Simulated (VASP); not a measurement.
# K3LuSi2O7 (P1) in VASP: further runs

K3LuSi2O7 is run at these levels: PBEsol; tasks: single point.

Everything below comes from runs of VASP 6.6.1. Logs are shortened: lines on timing, memory, paths and dates and some standing lists are left out, and cuts for length are marked.

## (1) The cell of the first run

The typed cell holds 26 atoms: a = 5.823 Å, b = 5.823 Å, c = 14.205 Å, α = 90.00°, β = 90.00°, γ = 120.00°.

## (2) Single point, PBEsol

The input, INCAR:

```
SYSTEM = K3LuSi2O7
PREC     = Accurate       ! precision mode
ENCUT    = 520            ! plane-wave cutoff, eV
EDIFF    = 1E-6           ! SCF threshold, eV
ISMEAR   = -1             ! smearing method
SIGMA    = 0.05           ! smearing width, eV
LREAL    = Auto         
LASPH    = .TRUE.         ! aspherical terms in the spheres
NELM     = 60             ! most SCF steps
ALGO     = Normal         ! electronic algorithm
ISIF     = 2              ! what is computed and relaxed
LWAVE    = .FALSE.        ! write WAVECAR
LCHARG   = .TRUE.         ! write CHGCAR
GGA      = PS             ! functional
LELF     = .TRUE.         ! ELF
LVHAR    = .TRUE.       
NBANDS   = 121            ! bands
```

The input, KPOINTS:

```
regular mesh
0
G
  2 2 1
  0 0 0
```

The input, POSCAR:

```
K3LuSi2O7
1.0
    5.8228070000      0.0000000000      0.0000000000
   -2.9114040000      5.0426990000      0.0000000000
    0.0000000000      0.0000000000     14.2048720000
K Lu Si O
6 2 4 14
Direct
    0.3207701140      0.6380710013      0.3951883551
    0.6964502319      0.3351974806      0.5637502401
    0.3629389493      0.6231781830      0.0824857838
    0.7117625491      0.3740655550      0.9125038226
    0.0367833452      0.0721240748      0.2544619902
   -0.0309500414      0.0157257056      0.7585355222
    0.0045817837      0.0098161719      0.5027430025
   -0.0267085534     -0.0211989651      0.0087505188
    0.3151345148      0.6543123038      0.8677304519
    0.3489183489      0.6692249527      0.6277916478
    0.6504143680      0.3404327722      0.3619110401
    0.6732192502      0.3189958393      0.1308283524
    0.3753660142      0.1817280786      0.0883288494
    0.1772196657      0.3751165794      0.5885797493
    0.7571054363      0.1294148233      0.4017424444
    0.6445446516      0.7932458392      0.5835110658
    0.8403990583      0.6519127951      0.3987645929
    0.6311867864      0.8273942188      0.9174317093
    0.1861826088      0.3738077565      0.8995364407
    0.8343739912      0.6099114780      0.0792896972
    0.8161569694      0.1381204787      0.1148056808
    0.2272896897      0.8579929121      0.5959082208
    0.3516853345      0.6710493726      0.7521926280
    0.3351802584      0.2077657223      0.4010103013
    0.1671435243      0.8185894102      0.9096667679
    0.6808673696      0.3756123457      0.2449863681
```

Potentials or basis: VASP PAW PBE potentials, release 64 (K_sv, Lu, Si, O).

Run with:

```
$ cat potpaw_PBE.64/K_sv/POTCAR potpaw_PBE.64/Lu/POTCAR potpaw_PBE.64/Si/POTCAR potpaw_PBE.64/O/POTCAR > POTCAR
$ mpirun -np 1 vasp_std > vasp.out
```

OUTCAR:

```text
SYSTEM = K3LuSi2O7
   PREC = Accurate
   ENCUT = 520
   EDIFF = 1E-6
   ISMEAR = -1
   LREAL = Auto
   LASPH = .TRUE.
   NELM = 60
   ISIF = 2
   GGA = PS

 ion  position               nearest neighbor table
   1  0.321  0.638  0.395-  24 2.55  15 2.72  17 2.84  11 3.20  10 3.31  11 3.42   5 3.48   7 3.52
                             7 3.78   7 3.79
   2  0.696  0.335  0.564-  15 2.70  14 2.71  22 2.79  17 2.84  16 2.84  11 2.88   7 3.31  10 3.41
                             7 3.51   7 3.60
   3  0.363  0.623  0.082-  13 2.61  18 2.74  20 2.78  21 2.87   9 3.08  12 3.17   8 3.26   8 3.44
                             5 3.71
   4  0.712  0.374  0.913-  25 2.62  20 2.65  19 2.77   9 3.11  12 3.11   8 3.35   8 3.60   6 3.81

   5  0.037  0.072  0.254-  21 2.50  24 2.57  15 2.77  11 3.46   1 3.48   8 3.52   7 3.54   3 3.71

   6  0.969  0.016  0.759-  19 2.71  18 2.83   8 3.56   7 3.64   4 3.81
   7  0.005  0.010  0.503-  16 2.16  14 2.21  24 2.21  22 2.32  17 2.33  15 2.37   2 3.31   2 3.51
                             1 3.52   5 3.54   2 3.60   6 3.64   1 3.78   1 3.79
   8  0.973  0.979  0.009-  20 2.13  18 2.16  21 2.19  25 2.28  13 2.32  19 2.53   3 3.26   4 3.35
                             3 3.44   5 3.52   6 3.56   4 3.60
   9  0.315  0.654  0.868-  19 1.49  23 1.65  25 1.68  18 1.75   3 3.08   4 3.11
  10  0.349  0.669  0.628-  14 1.59  16 1.62  22 1.64  23 1.77   1 3.31   2 3.41
  11  0.650  0.340  0.362-  17 1.67  26 1.67  24 1.69  15 1.73   2 2.88   1 3.20   1 3.42   5 3.46

  12  0.673  0.319  0.131-  13 1.62  20 1.64  26 1.65  21 1.65   4 3.11   3 3.17
  13  0.375  0.182  0.088-  12 1.62   8 2.32   3 2.61
  14  0.177  0.375  0.589-  10 1.59   7 2.21   2 2.71
  15  0.757  0.129  0.402-  11 1.73   7 2.37   2 2.70   1 2.72   5 2.77
  16  0.645  0.793  0.584-  10 1.62   7 2.16   2 2.84
  17  0.840  0.652  0.399-  11 1.67   7 2.33   2 2.84   1 2.84
  18  0.631  0.827  0.917-   9 1.75   8 2.16   3 2.74   6 2.83
  19  0.186  0.374  0.900-   9 1.49   8 2.53   6 2.71   4 2.77
  20  0.834  0.610  0.079-  12 1.64   8 2.13   4 2.65   3 2.78
  21  0.816  0.138  0.115-  12 1.65   8 2.19   5 2.50   3 2.87
  22  0.227  0.858  0.596-  10 1.64   7 2.32   2 2.79
  23  0.352  0.671  0.752-   9 1.65  10 1.77
  24  0.335  0.208  0.401-  11 1.69   7 2.21   1 2.55   5 2.57
  25  0.167  0.819  0.910-   9 1.68   8 2.28   4 2.62
  26  0.681  0.376  0.245-  12 1.65  11 1.67

  LATTYP: Found a hexagonal cell.
 ALAT       =     5.8228070000
 C/A-ratio  =     2.4395230685

  Lattice vectors:

 A1 = (   5.8228070000,   0.0000000000,   0.0000000000)
 A2 = (  -2.9114040000,   5.0426990000,   0.0000000000)
 A3 = (   0.0000000000,   0.0000000000,  14.2048720000)

Analysis of symmetry for initial positions (statically):
=====================================================================
[... 161 lines left out ...]
   PSTRESS=    0.0 pullay stress
   NELECT =     204.0000    total number of electrons
   NUPDOWN=      -1.0000    fix difference up-down
   EMIN   =  10.00;   EMAX   =-10.00  energy-range for DOS
   EFERMI =   0.00;   METHOD = LEGACY
   ISMEAR =    -1;   SIGMA  =   0.05  broadening in eV -4-tet -1-fermi 0-gaus
   EFERMI_NEDOS =   21; number of points for ismear=-14 and -15
   IALGO  =     38    algorithm
   IMIX   =      4    mixing-type and parameters
     AMIX     =   0.40;   BMIX     =  1.00
     AMIX_MAG =   1.60;   BMIX_MAG =  1.00
  volume/ion in A,a.u.               =      16.04       108.26
  Fermi-wavevector in a.u.,A,eV,Ry     =   1.289854  2.437471 22.636338  1.663724
  Thomas-Fermi vector in A             =   2.421722
   LORBIT       =      0    0 simple, 1 ext, 2 COOP (PROOUT), +10 PAW based schemes
   GGA     = PS    functional components
   LHFCALC =     F    Hartree Fock is set to
   AEXX    =    0.0000 exact exchange contribution
   IVDW    =     0    specifies the selected vdW correction
   LEPSILON=     F    determine dielectric tensor
   LRPA    =     F    only Hartree local field effects (RPA)
 non-spin polarized calculation
  energy-cutoff  :      520.00
  volume of cell :      417.09
 maximum number of plane-waves:     11260
 NGX is ok and might be reduce to    48
   NGX = 21   NGY = 21   NGZ = 53

 number of electron     203.9999995 magnetization

 Free energy of the ion-electron system (eV)
  ---------------------------------------------------
  ext. energy  EPLUGINS =         0.00000000
  ---------------------------------------------------
  free energy    TOTEN  =      -181.23701044 eV

  energy without entropy =     -181.23701044  energy(sigma->0) =     -181.23701044

 E-fermi :   2.1349     XC(G=0):  -9.3421

 val. band max:        0.9886787597   @ k =   0.0000   0.0000   0.0000
 cond. band min:       4.1824379596   @ k =   0.0000   0.0000   0.0000
 fundamental gap:      3.1937591999
 Fermi energy:         2.1348707766

 k-point     1 :       0.0000    0.0000    0.0000
  band No.  band energies     occupation
      1     -53.0177      2.00000
      2     -52.7235      2.00000
      3     -27.4646      2.00000
      4     -27.4045      2.00000
      5     -27.3492      2.00000
      6     -27.3266      2.00000
[... 457 lines left out ...]
    113       7.6459      0.00000
    114       7.8914      0.00000
 [bands above 114 left out]

------------------------ aborting loop because EDIFF is reached ----------------------------------------

  FORCE on cell =-STRESS in cart. coord.  units (eV):
  Direction    XX          YY          ZZ          XY          YZ          ZX
  --------------------------------------------------------------------------------------
  -------------------------------------------------------------------------------------
  Total      -11.6267917      0.6794482     -8.4701133      1.0961670     -1.7553118     -1.6956511
  in kB      -44.6619529      2.6099620    -32.5362155      4.2107025     -6.7426729     -6.5134983
  external PRESSURE =     -24.8627355 kB  Pullay stress =       0.0000000 kB

 VOLUME and BASIS-vectors are now :
 -----------------------------------------------------------------------------
  energy-cutoff  :      520.00
  volume of cell :      417.09
      direct lattice vectors                 reciprocal lattice vectors
     5.822807000  0.000000000  0.000000000     0.171738476  0.099153268  0.000000000
    -2.911404000  5.042699000  0.000000000     0.000000000  0.198306502  0.000000000
     0.000000000  0.000000000 14.204872000     0.000000000  0.000000000  0.070398382

 POSITION                                       TOTAL-FORCE (eV/Angst)
 -----------------------------------------------------------------------------------
      0.01010      3.21760      5.61360        -0.246461      0.713996      0.372739
      3.07940      1.69030      8.00800        -0.421998      0.058546      0.695848
      0.29900      3.14250      1.17170        -0.689825      0.444072     -0.018285
      3.05540      1.88630     12.96200        -0.615112     -0.652272     -0.156973
      0.00420      0.36370      3.61460         0.105565     -0.640623      0.124840
      5.59681      0.07930     10.77490         0.270301     -0.110103     -0.037753
[... 18 lines left out ...]
     -1.41000      4.12790     12.92170         0.438101     -0.410344     -0.941079
      2.87100      1.89410      3.48000        -0.405608     -0.465721      0.826331
 -----------------------------------------------------------------------------------
    total drift:                               -0.006344     -0.011548     -0.011247

  FREE ENERGIE OF THE ION-ELECTRON SYSTEM (eV)
  ---------------------------------------------------
  free  energy   TOTEN  =      -181.2370104359 eV

  energy  without entropy=     -181.2370104358  energy(sigma->0) =     -181.23701044
```

stdout:

```text
POSCAR found type information on POSCAR K LuSiO
 POSCAR found :  4 types and      26 ions
 scaLAPACK will be used
 -----------------------------------------------------------------------------
|                                                                             |
|                                                                             |
|     You enforced a specific xc type in the INCAR file but a different       |
|     I HOPE YOU KNOW WHAT YOU ARE DOING!                                     |
|                                                                             |
 -----------------------------------------------------------------------------

 LDA part: xc-table for (Slater+PW92), standard interpolation
 POSCAR, INCAR and KPOINTS ok, starting setup
 FFT: planning ... GRIDC
 FFT: planning ... GRID_SOFT
 FFT: planning ... GRID
 WAVECAR not read
 entering main loop
```

Wall time 9 min (1 thread of Intel Xeon Platinum 8124M at 3.00GHz (Skylake/Cascade Lake), shared host); peak memory 0.64 GiB.

Results:

| Item | Value |
| --- | --- |
| Free energy | -181.2370 eV |
| Pressure | -2.5 GPa |
| Largest force | 7.574 eV/Å |
| Band gap on the k mesh | 3.19 eV |

Forces in eV/Å, atoms in the order of the input:
```
K   -0.246  0.714  0.373
K   -0.422  0.059  0.696
K   -0.690  0.444 -0.018
K   -0.615 -0.652 -0.157
K    0.106 -0.641  0.125
K    0.270 -0.110 -0.038
Lu   0.380 -0.723 -0.397
Lu   1.510  0.204 -1.207
Si   0.455  7.560  0.043
Si  -0.712  1.619  1.412
Si   0.936 -0.508  1.062
Si   0.181 -0.067 -0.696
O   -0.586 -0.636  0.300
O   -0.386 -1.870 -0.289
O   -0.744  1.655 -0.586
O    0.615  0.434  0.640
O   -0.064 -0.908  0.291
O   -0.618 -0.463 -0.728
O   -0.097 -6.542  2.349
O    0.226  0.074  0.590
O   -0.430  0.481 -0.420
O   -0.732 -0.016 -0.324
O    0.214  0.134 -2.211
O    1.417  0.633 -0.695
O    0.438 -0.410 -0.941
O   -0.406 -0.466  0.826
```

Caveat: the k points lie up to 0.62 Å⁻¹ apart; the PAW data sets were made with another functional, which shifts forces and pressure a little; spin-orbit coupling is left out, which moves the levels of the heavy elements.

## (3) Single point, PBEsol

The input, INCAR:

```
SYSTEM = K3LuSi2O7
PREC = Accurate ; ENCUT = 520
EDIFF = 1E-6 ; ISMEAR = -1
SIGMA = 0.05 ; LREAL = Auto
LASPH = .TRUE. ; NELM = 100
ALGO = Normal ; ISIF = 2
LWAVE = .FALSE. ; LCHARG = .FALSE.
GGA = PS ; NBANDS = 121
```

KPOINTS is that of step 2.

The input, POSCAR:

```
K3LuSi2O7
1.0
    5.8228070000      0.0000000000      0.0000000000
   -2.9114040000      5.0426990000      0.0000000000
    0.0000000000      0.0000000000     14.2048720000
K Lu Si O
6 2 4 14
Direct
    0.3169300262      0.6494537945      0.3886272259
    0.7085666305      0.3412259982      0.5510222127
    0.3691080542      0.5956730711      0.0742843723
    0.7136619321      0.3803717017      0.9128980536
    0.0614338757      0.1134908112      0.2599319445
   -0.0513844257      0.0296071608      0.7646179424
    0.0088813223      0.0119578821      0.5031020343
   -0.0346243017     -0.0352787267      0.0136080072
    0.3203368180      0.6559582478      0.8664351217
    0.3491381290      0.6848118438      0.6233565498
    0.6673300780      0.3604220676      0.3591232642
    0.6561512508      0.2980150114      0.1280264968
    0.3511031211      0.1365340267      0.0939747996
    0.1498835816      0.3913380513      0.5928106920
    0.7884110394      0.1552739912      0.3964344064
    0.6543048131      0.7971723079      0.5980624113
    0.8595144021      0.6506436335      0.4139072848
    0.6372631506      0.8277313399      0.9169811597
    0.1592624277      0.3572689942      0.9135527585
    0.8536251571      0.5829814550      0.0796628086
    0.8007458205      0.1177742316      0.1107507340
    0.2271220089      0.8707440202      0.5873618573
    0.3865424016      0.6909593454      0.7537343526
    0.3498595438      0.2370555926      0.3960401755
    0.1418838557      0.8072264476      0.8825281917
    0.6452476508      0.3653400689      0.2407695050
```

Potentials or basis: VASP PAW PBE potentials, release 64 (K_sv, Lu, Si, O).

Run with:

```
$ cat potpaw_PBE.64/K_sv/POTCAR potpaw_PBE.64/Lu/POTCAR potpaw_PBE.64/Si/POTCAR potpaw_PBE.64/O/POTCAR > POTCAR
$ mpirun -np 1 vasp_std > vasp.out
```

It took 9.4 min on 1 thread of Intel Xeon Platinum 8124M at 3.00GHz (Skylake/Cascade Lake), shared host; peak memory 0.63 GiB.

Results (log left out):

| Property | Result |
| --- | --- |
| Free energy | -180.3225 eV |
| Pressure | -3.0 GPa |
| Largest force | 3.550 eV/Å |
| Band gap on the k mesh | 2.77 eV |

Forces in eV/Å, atoms in the order of the input:
```
K   -0.118  0.811  0.452
K   -0.766 -0.103  1.828
K   -1.012  0.518  0.334
K   -0.508 -0.867 -0.590
K   -0.085 -0.749 -0.668
K    0.300 -0.179 -0.236
Lu   0.108 -0.018  0.507
Lu   1.616  0.288 -2.100
Si  -0.496  2.079  0.832
Si  -0.355  1.286  3.290
Si   0.323 -1.355  1.077
Si   1.381 -0.570 -0.291
O   -0.464  0.194 -0.208
O    0.295 -2.564 -1.040
O   -1.393  1.243 -0.836
O    1.117  0.959 -1.397
O   -0.469 -0.608 -1.751
O   -1.415 -1.124 -0.106
O    0.417  0.029  0.005
O   -0.877  0.500 -0.030
O   -0.512  0.180  0.601
O    0.044  0.280 -0.126
O   -0.123 -0.646 -2.656
O    1.747  0.258  0.260
O    0.918 -0.102  0.942
O    0.326  0.261  1.908
```

Stress tensor (GPa, compression positive):
```
-3.98  0.28 -1.43
 0.28 -2.40  0.93
-1.43  0.93 -2.66
```

Levels at points of the mesh, in eV from the valence-band top:
```csv
k point,band 98,band 99,band 100,band 101,band 102,band 103,band 104,band 105,band 106,band 107
"(0.00, 0.00, 0.00)",-0.96,-0.85,-0.64,-0.32,0.00,2.77,4.16,4.81,4.94,5.02
"(0.50, 0.00, 0.00)",-1.30,-0.96,-0.88,-0.39,-0.13,3.97,4.52,5.06,5.30,5.39
"(0.00, 0.50, 0.00)",-1.19,-1.04,-0.93,-0.38,-0.28,4.03,4.96,5.01,5.25,5.34
"(0.50, 0.50, 0.00)",-1.21,-1.14,-0.68,-0.49,-0.26,4.06,4.63,4.95,5.30,5.35
```

Caveat: the k points lie up to 0.62 Å⁻¹ apart; the PAW data sets were made with another functional, which shifts forces and pressure a little; spin-orbit coupling is left out, which moves the levels of the heavy elements.

[end of part 1 of 2]
